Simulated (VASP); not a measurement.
# KHgF3 (Cmmm) in VASP: further runs, part 3 of 3

VASP 6.6.1.

**4. Single point, PBEsol**

This run uses another cell than the first one, of 18.41 Å³/atom.

File INCAR:

```
SYSTEM = KHgF3
ALGO = Normal
EDIFF = 1E-6
ENCUT = 520
GGA = PS
ISIF = 2
ISMEAR = 0
LASPH = .True.
LCHARG = .False.
LREAL = .False.
LWAVE = .False.
NBANDS = 29
NELM = 80
PREC = Accurate
SIGMA = 0.02
```

File KPOINTS:

```
k-points
0
Gamma
  8 8 8
  0 0 0
```

File POSCAR:

```
KHgF3
1.0
    3.1881503047     -3.1976553445      0.0000000000
    3.1881503047      3.1976553445      0.0000000000
    0.0000000000      0.0000000000      4.5150572100
K Hg F
1 1 3
Direct
    0.0000000000      0.0000000000      0.5000000000
    0.5000000000      0.5000000000      0.0000000000
    0.5000000000      0.5000000000      0.5000000000
    0.5000000000      0.0000000000      0.0000000000
    0.0000000000      0.5000000000      0.0000000000
```

Potentials or basis: VASP PAW PBE potentials, release 64 (K_sv, Hg, F).

The run is started by

```bash
$ cat potpaw_PBE.64/K_sv/POTCAR potpaw_PBE.64/Hg/POTCAR potpaw_PBE.64/F/POTCAR > POTCAR
$ mpirun -np 1 vasp_std > vasp.out
```

OUTCAR:

```text
SYSTEM = KHgF3
   EDIFF = 1E-6
   ENCUT = 520
   GGA = PS
   ISIF = 2
   ISMEAR = 0
   LASPH = .True.
   LREAL = .False.
   NELM = 80
   PREC = Accurate

 ion  position               nearest neighbor table
   1  0.000  0.000  0.500-
   2  0.500  0.500  0.000-   3 2.26   3 2.26   5 2.26   4 2.26   4 2.26   5 2.26
   3  0.500  0.500  0.500-   2 2.26   2 2.26
   4  0.500  0.000  0.000-   2 2.26   2 2.26
   5  0.000  0.500  0.000-   2 2.26   2 2.26

  LATTYP: Found a base centered orthorhombic cell.
 ALAT       =     6.3763006094
 B/A-ratio  =     1.0029813650
 C/A-ratio  =     0.7080998037

  Lattice vectors:

 A1 = (   3.1881503047,  -3.1976553445,   0.0000000000)
 A2 = (   3.1881503047,   3.1976553445,   0.0000000000)
 A3 = (   0.0000000000,   0.0000000000,   4.5150572100)

Analysis of symmetry for initial positions (statically):
=====================================================================
 Subroutine PRICEL returns:
 Original cell was already a primitive cell.

 Routine SETGRP: Setting up the symmetry group for a
 base centered orthorhombic supercell.

 Subroutine GETGRP returns: Found  8 space group operations
 (whereof  8 operations were pure point group operations)
 out of a pool of  8 trial point group operations.

The static configuration has the point symmetry D_2h.

Analysis of symmetry for dynamics (positions and initial velocities):
=====================================================================
 Subroutine PRICEL returns:
 Original cell was already a primitive cell.

 Routine SETGRP: Setting up the symmetry group for a
 base centered orthorhombic supercell.

 Subroutine GETGRP returns: Found  8 space group operations
 (whereof  8 operations were pure point group operations)
 out of a pool of  8 trial point group operations.

The dynamic configuration has the point symmetry D_2h.

 Subroutine INISYM returns: Found  8 space group operations
 (whereof  8 operations are pure point group operations),
 and found     1 'primitive' translations

----------------------------------------------------------------------------------------

                                     Primitive cell

  volume of cell :      92.0585

  direct lattice vectors                    reciprocal lattice vectors
     3.188150305 -3.197655345  0.000000000     0.156830749 -0.156364569  0.000000000
     3.188150305  3.197655345  0.000000000     0.156830749  0.156364569  0.000000000
     0.000000000  0.000000000  4.515057210     0.000000000  0.000000000  0.221481136

  length of vectors
     4.515451480  4.515451480  4.515057210     0.221462779  0.221462779  0.221481136

  position of ions in fractional coordinates (direct lattice)
     0.000000000  0.000000000  0.500000000
     0.500000000  0.500000000  0.000000000
     0.500000000  0.500000000  0.500000000
     0.500000000  1.000000000  0.000000000
     1.000000000  0.500000000  0.000000000

  ion indices of the primitive-cell ions
   primitive index   ion index
                 1           1
                 2           2
                 3           3
[... 23 lines left out ...]

 Subroutine IBZKPT returns following result:
 ===========================================

 Found    105 irreducible k-points:

 Following reciprocal coordinates:
            Coordinates               Weight
  0.000000  0.000000  0.000000      1.000000
  0.125000  0.000000  0.000000      4.000000
  0.250000  0.000000  0.000000      4.000000
  0.375000 -0.000000  0.000000      4.000000
  0.500000  0.000000  0.000000      2.000000
  0.125000  0.125000  0.000000      2.000000
[... 16 lines left out ...]
  0.125000  0.000000  0.125000      8.000000
  0.250000  0.000000  0.125000      8.000000
 [... further k-points ...]
   k-points           NKPTS =    105   k-points in BZ     NKDIM =    105   number of bands    NBANDS=     29
   number of dos      NEDOS =    301   number of ions     NIONS =      5
   total plane-waves  NPLWV =  46656
   dimension x,y,z NGX =    36 NGY =   36 NGZ =   36
   dimension x,y,z NGXF=    72 NGYF=   72 NGZF=   72
   ions per type =               1   1   3
   NGX,Y,Z   is equivalent  to a cutoff of  13.25, 13.25, 13.26 a.u.
   NGXF,Y,Z  is equivalent  to a cutoff of  26.51, 26.51, 26.51 a.u.
 SYSTEM =  KHgF3
   PREC   = accura    normal or accurate (medium, high low for compatibility)
   ISTART =      0    job   : 0-new  1-cont  2-samecut
   ICHARG =      2    charge: 1-file 2-atom 10-const
   ISPIN  =      1    spin polarized calculation?
   LNONCOLLINEAR =      F non collinear calculations
   LSORBIT =      F    spin-orbit coupling
   LASPH  =      T    aspherical Exc in radial PAW
   ENCUT  =  520.0 eV  38.22 Ry    6.18 a.u.   8.40  8.40  8.40*2*pi/ulx,y,z
   NELM   =     80;   NELMIN=  2; NELMDL= -5     # of ELM steps
   EDIFF  = 0.1E-05   stopping-criterion for ELM
   LREAL  =      F    real-space projection
   EDIFFG = 0.1E-04   stopping-criterion for IOM
   NSW    =      0    number of steps for IOM
   IBRION =     -1    ionic relax: 0-MD 1-quasi-New 2-CG
   NFREE  =      0    steps in history (QN), initial steepest desc. (CG)
   ISIF   =      2    stress and relaxation
   ISYM   =      2    0-nonsym 1-usesym 2-fastsym
   POTIM  = 0.5000    time-step for ionic-motion
   TEBEG  =    0.0;   TEEND  =   0.0 temperature during run
   PSTRESS=    0.0 pullay stress
   NELECT =      42.0000    total number of electrons
   NUPDOWN=      -1.0000    fix difference up-down
   EMIN   =  10.00;   EMAX   =-10.00  energy-range for DOS
   EFERMI =   0.00;   METHOD = LEGACY
   ISMEAR =     0;   SIGMA  =   0.02  broadening in eV -4-tet -1-fermi 0-gaus
   EFERMI_NEDOS =   21; number of points for ismear=-14 and -15
   IALGO  =     38    algorithm
   IMIX   =      4    mixing-type and parameters
     AMIX     =   0.40;   BMIX     =  1.00
     AMIX_MAG =   1.60;   BMIX_MAG =  1.00
  volume/ion in A,a.u.               =      18.41       124.25
  Fermi-wavevector in a.u.,A,eV,Ry     =   1.260289  2.381600 21.610508  1.588328
  Thomas-Fermi vector in A             =   2.393806
   LORBIT       =      0    0 simple, 1 ext, 2 COOP (PROOUT), +10 PAW based schemes
   GGA     = PS    functional components
   LHFCALC =     F    Hartree Fock is set to
   AEXX    =    0.0000 exact exchange contribution
   IVDW    =     0    specifies the selected vdW correction
   LEPSILON=     F    determine dielectric tensor
   LRPA    =     F    only Hartree local field effects (RPA)
 non-spin polarized calculation
 Gauss-broadening in eV      SIGMA  =   0.02
  energy-cutoff  :      520.00
  volume of cell :       92.06
 maximum number of plane-waves:      2517
 NGX is ok and might be reduce to    36
   NGX = 17   NGY = 17   NGZ = 17

 number of electron      42.0000032 magnetization

 Free energy of the ion-electron system (eV)
  ---------------------------------------------------
  ext. energy  EPLUGINS =         0.00000000
  ---------------------------------------------------
  free energy    TOTEN  =       -17.13024539 eV

  energy without entropy =      -17.13024539  energy(sigma->0) =      -17.13024539

 E-fermi :  -0.7333     XC(G=0):  -8.8813

 val. band max:       -0.8749549549   @ k =   0.5000   0.5000   0.5000
 cond. band min:      -0.5114281240   @ k =   0.0000   0.0000   0.0000
 fundamental gap:      0.3635268309
 Fermi energy:        -0.7333223357

 k-point     1 :       0.0000    0.0000    0.0000
  band No.  band energies     occupation
      1     -29.3959      2.00000
      2     -22.5265      2.00000
      3     -22.2656      2.00000
      4     -22.2649      2.00000
      5     -12.9137      2.00000
      6     -12.9134      2.00000
[... 757 lines left out ...]
     28       8.4904      0.00000
     29       9.3662      0.00000

 [... further k-points ...]

------------------------ aborting loop because EDIFF is reached ----------------------------------------

  FORCE on cell =-STRESS in cart. coord.  units (eV):
  Direction    XX          YY          ZZ          XY          YZ          ZX
  --------------------------------------------------------------------------------------
  -------------------------------------------------------------------------------------
  Total        0.2147336      0.1939022      0.2076759      0.0000000      0.0000000      0.0000000
  in kB        3.7372049      3.3746574      3.6143737      0.0000000      0.0000000      0.0000000
  external PRESSURE =       3.5754120 kB  Pullay stress =       0.0000000 kB

 VOLUME and BASIS-vectors are now :
 -----------------------------------------------------------------------------
  energy-cutoff  :      520.00
  volume of cell :       92.06
      direct lattice vectors                 reciprocal lattice vectors
     3.188150305 -3.197655345  0.000000000     0.156830749 -0.156364569  0.000000000
     3.188150305  3.197655345  0.000000000     0.156830749  0.156364569  0.000000000
     0.000000000  0.000000000  4.515057210     0.000000000  0.000000000  0.221481136

 POSITION                                       TOTAL-FORCE (eV/Angst)
 -----------------------------------------------------------------------------------
      0.00000      0.00000      2.25753         0.000000      0.000000      0.000000
      3.18815      0.00000      0.00000         0.000000      0.000000      0.000000
      3.18815      0.00000      2.25753        -0.000000      0.000000      0.000000
      1.59408     -1.59883      0.00000         0.000000     -0.000000      0.000000
      1.59408      1.59883      0.00000         0.000000     -0.000000      0.000000
 -----------------------------------------------------------------------------------
    total drift:                                0.000000      0.000000     -0.000000

  FREE ENERGIE OF THE ION-ELECTRON SYSTEM (eV)
  ---------------------------------------------------
  free  energy   TOTEN  =       -17.1302453895 eV

  energy  without entropy=      -17.1302453895  energy(sigma->0) =      -17.13024539
```

OSZICAR:

```text
N       E                     dE             d eps       ncg     rms          rms(c)
DAV:   1     0.350663058882E+03    0.35066E+03   -0.22375E+04  6090   0.139E+03
DAV:   2     0.401944710487E+01   -0.34664E+03   -0.33543E+03  6987   0.377E+02
DAV:   3    -0.185134232467E+02   -0.22533E+02   -0.22396E+02  7864   0.961E+01
DAV:   4    -0.195257728556E+02   -0.10123E+01   -0.10103E+01 10109   0.117E+01
DAV:   5    -0.195301351820E+02   -0.43623E-02   -0.43622E-02  7275   0.749E-01    0.136E+01
DAV:   6    -0.172167748260E+02    0.23134E+01   -0.80840E+00  7957   0.264E+01    0.105E+01
DAV:   7    -0.171746255211E+02    0.42149E-01   -0.71570E-01  6657   0.617E+00    0.690E+00
DAV:   8    -0.171414894062E+02    0.33136E-01   -0.24939E-01  7241   0.381E+00    0.108E+00
DAV:   9    -0.171295151263E+02    0.11974E-01   -0.55904E-02  7375   0.177E+00    0.185E-01
DAV:  10    -0.171299909111E+02   -0.47578E-03   -0.32514E-03  6964   0.612E-01    0.146E-01
DAV:  11    -0.171301406363E+02   -0.14973E-03   -0.24999E-04  7716   0.158E-01    0.996E-02
DAV:  12    -0.171302435358E+02   -0.10290E-03   -0.14242E-04  6628   0.109E-01    0.184E-02
DAV:  13    -0.171302477699E+02   -0.42341E-05   -0.32656E-05  8532   0.520E-02    0.293E-02
DAV:  14    -0.171302453505E+02    0.24194E-05   -0.11419E-05  7603   0.347E-02    0.266E-03
DAV:  15    -0.171302453895E+02   -0.39011E-07   -0.54956E-07  5040   0.631E-03
   1 F= -.17130245E+02 E0= -.17130245E+02  d E =-.606924E-25
```

Run time: 5 min. Hardware: 1 thread of Intel Xeon Platinum 8259CL at 2.50GHz (Skylake/Cascade Lake), shared host; peak memory 0.39 GiB.

Results:

* Free energy: -17.1302 eV
* Pressure: 0.4 GPa
* Band gap on the k mesh: 0.36 eV (least direct gap 3.00 eV)

Caveat: the PAW data sets were made with another functional, which shifts forces and pressure a little; spin-orbit coupling is left out, which moves the levels of the heavy elements. A k mesh can miss the band edges.

**5. Single point, PBEsol (18.96 Å³/atom)**

This run uses another cell than the first one, of 18.96 Å³/atom.

File INCAR:

```
SYSTEM = KHgF3
  ALGO = Normal
  EDIFF = 1E-7
  ENCUT = 520
  GGA = PS
  ISIF = 2
  ISMEAR = 0
  LASPH = .True.
  LCHARG = .False.
  LREAL = .False.
  LWAVE = .False.
  NBANDS = 29
  NELM = 100
  PREC = Accurate
  SIGMA = 0.02
```

KPOINTS is that of step 4.

Edit POSCAR of step 4 so:

```diff
@@ -2,5 +2,5 @@
 1.0
-    3.1881503047     -3.1976553445      0.0000000000
-    3.1881503047      3.1976553445      0.0000000000
-    0.0000000000      0.0000000000      4.5150572100
+    3.2197182024     -3.2293173576      0.0000000000
+    3.2197182024      3.2293173576      0.0000000000
+    0.0000000000      0.0000000000      4.5597636542
 K Hg F
```

The run is started by

```bash
$ cat potpaw_PBE.64/K_sv/POTCAR potpaw_PBE.64/Hg/POTCAR potpaw_PBE.64/F/POTCAR > POTCAR
$ mpirun -np 1 vasp_std > vasp.out
```

Wall time 5.2 min (1 thread of Intel Xeon Platinum 8259CL at 2.50GHz (Skylake/Cascade Lake), shared host); peak memory 0.39 GiB.

The run converged. Its results:

* Free energy: -17.1265 eV
* Pressure: -1.3 GPa
* Band gap on the k mesh: 0.39 eV (least direct gap 2.81 eV)

Levels at points of the mesh, in eV from the valence-band top:
| k point | band 18 | band 19 | band 20 | band 21 | band 22 | band 23 | band 24 | band 25 |
| --- | --- | --- | --- | --- | --- | --- | --- | --- |
| (0.00, 0.00, 0.00) | -2.43 | -2.42 | -2.42 | -2.42 | 0.39 | 6.47 | 7.46 | 7.46 |
| (0.50, 0.00, 0.00) | -2.45 | -2.12 | -2.02 | -2.02 | 3.01 | 5.68 | 8.07 | 8.81 |
| (0.50, 0.50, 0.00) | -2.09 | -2.05 | -2.05 | 0.00 | 4.30 | 7.18 | 7.18 | 7.70 |
| (0.00, 0.00, 0.50) | -2.45 | -2.12 | -2.02 | -2.02 | 3.01 | 5.68 | 8.07 | 8.79 |
| (0.50, 0.00, 0.50) | -2.09 | -2.05 | -2.05 | 0.00 | 4.30 | 7.18 | 7.18 | 7.70 |
| (0.50, 0.50, 0.50) | -2.05 | -2.05 | 0.00 | 0.00 | 5.55 | 6.58 | 6.59 | 6.60 |

Caveat: the PAW data sets were made with another functional, which shifts forces and pressure a little; spin-orbit coupling is left out, which moves the levels of the heavy elements. A k mesh can miss the band edges.

**6. The runs side by side**

| task | cell | cutoff (eV) | gap on the mesh (eV) | pressure (GPa) |
| --- | --- | --- | --- | --- |
| relaxation of shape and atoms at fixed volume | relaxed from a = 4.327 Å, angles 90.0, 90.0, 90.2°, 5 atoms | 600 | 0.20 | 11.0 |
| single point | a = 4.515 Å, angles 90.0, 90.0, 90.2°, 5 atoms | 520 | 0.36 | 0.4 |
| single point | a = 4.560 Å, angles 90.0, 90.0, 90.2°, 5 atoms | 520 | 0.39 | -1.3 |

Alike in all rows: level PBEsol; potentials or basis VASP PAW PBE potentials, release 64 (K_sv, Hg, F); no spin polarisation; k mesh 8 × 8 × 8; smearing gaussian 0.02 eV.

Caveats: the PAW data sets were made with another functional, which shifts forces and pressure a little; spin-orbit coupling is left out, which moves the levels of the heavy elements.

Total energies depend on the potentials used, so only differences within one code and one set of settings carry meaning.
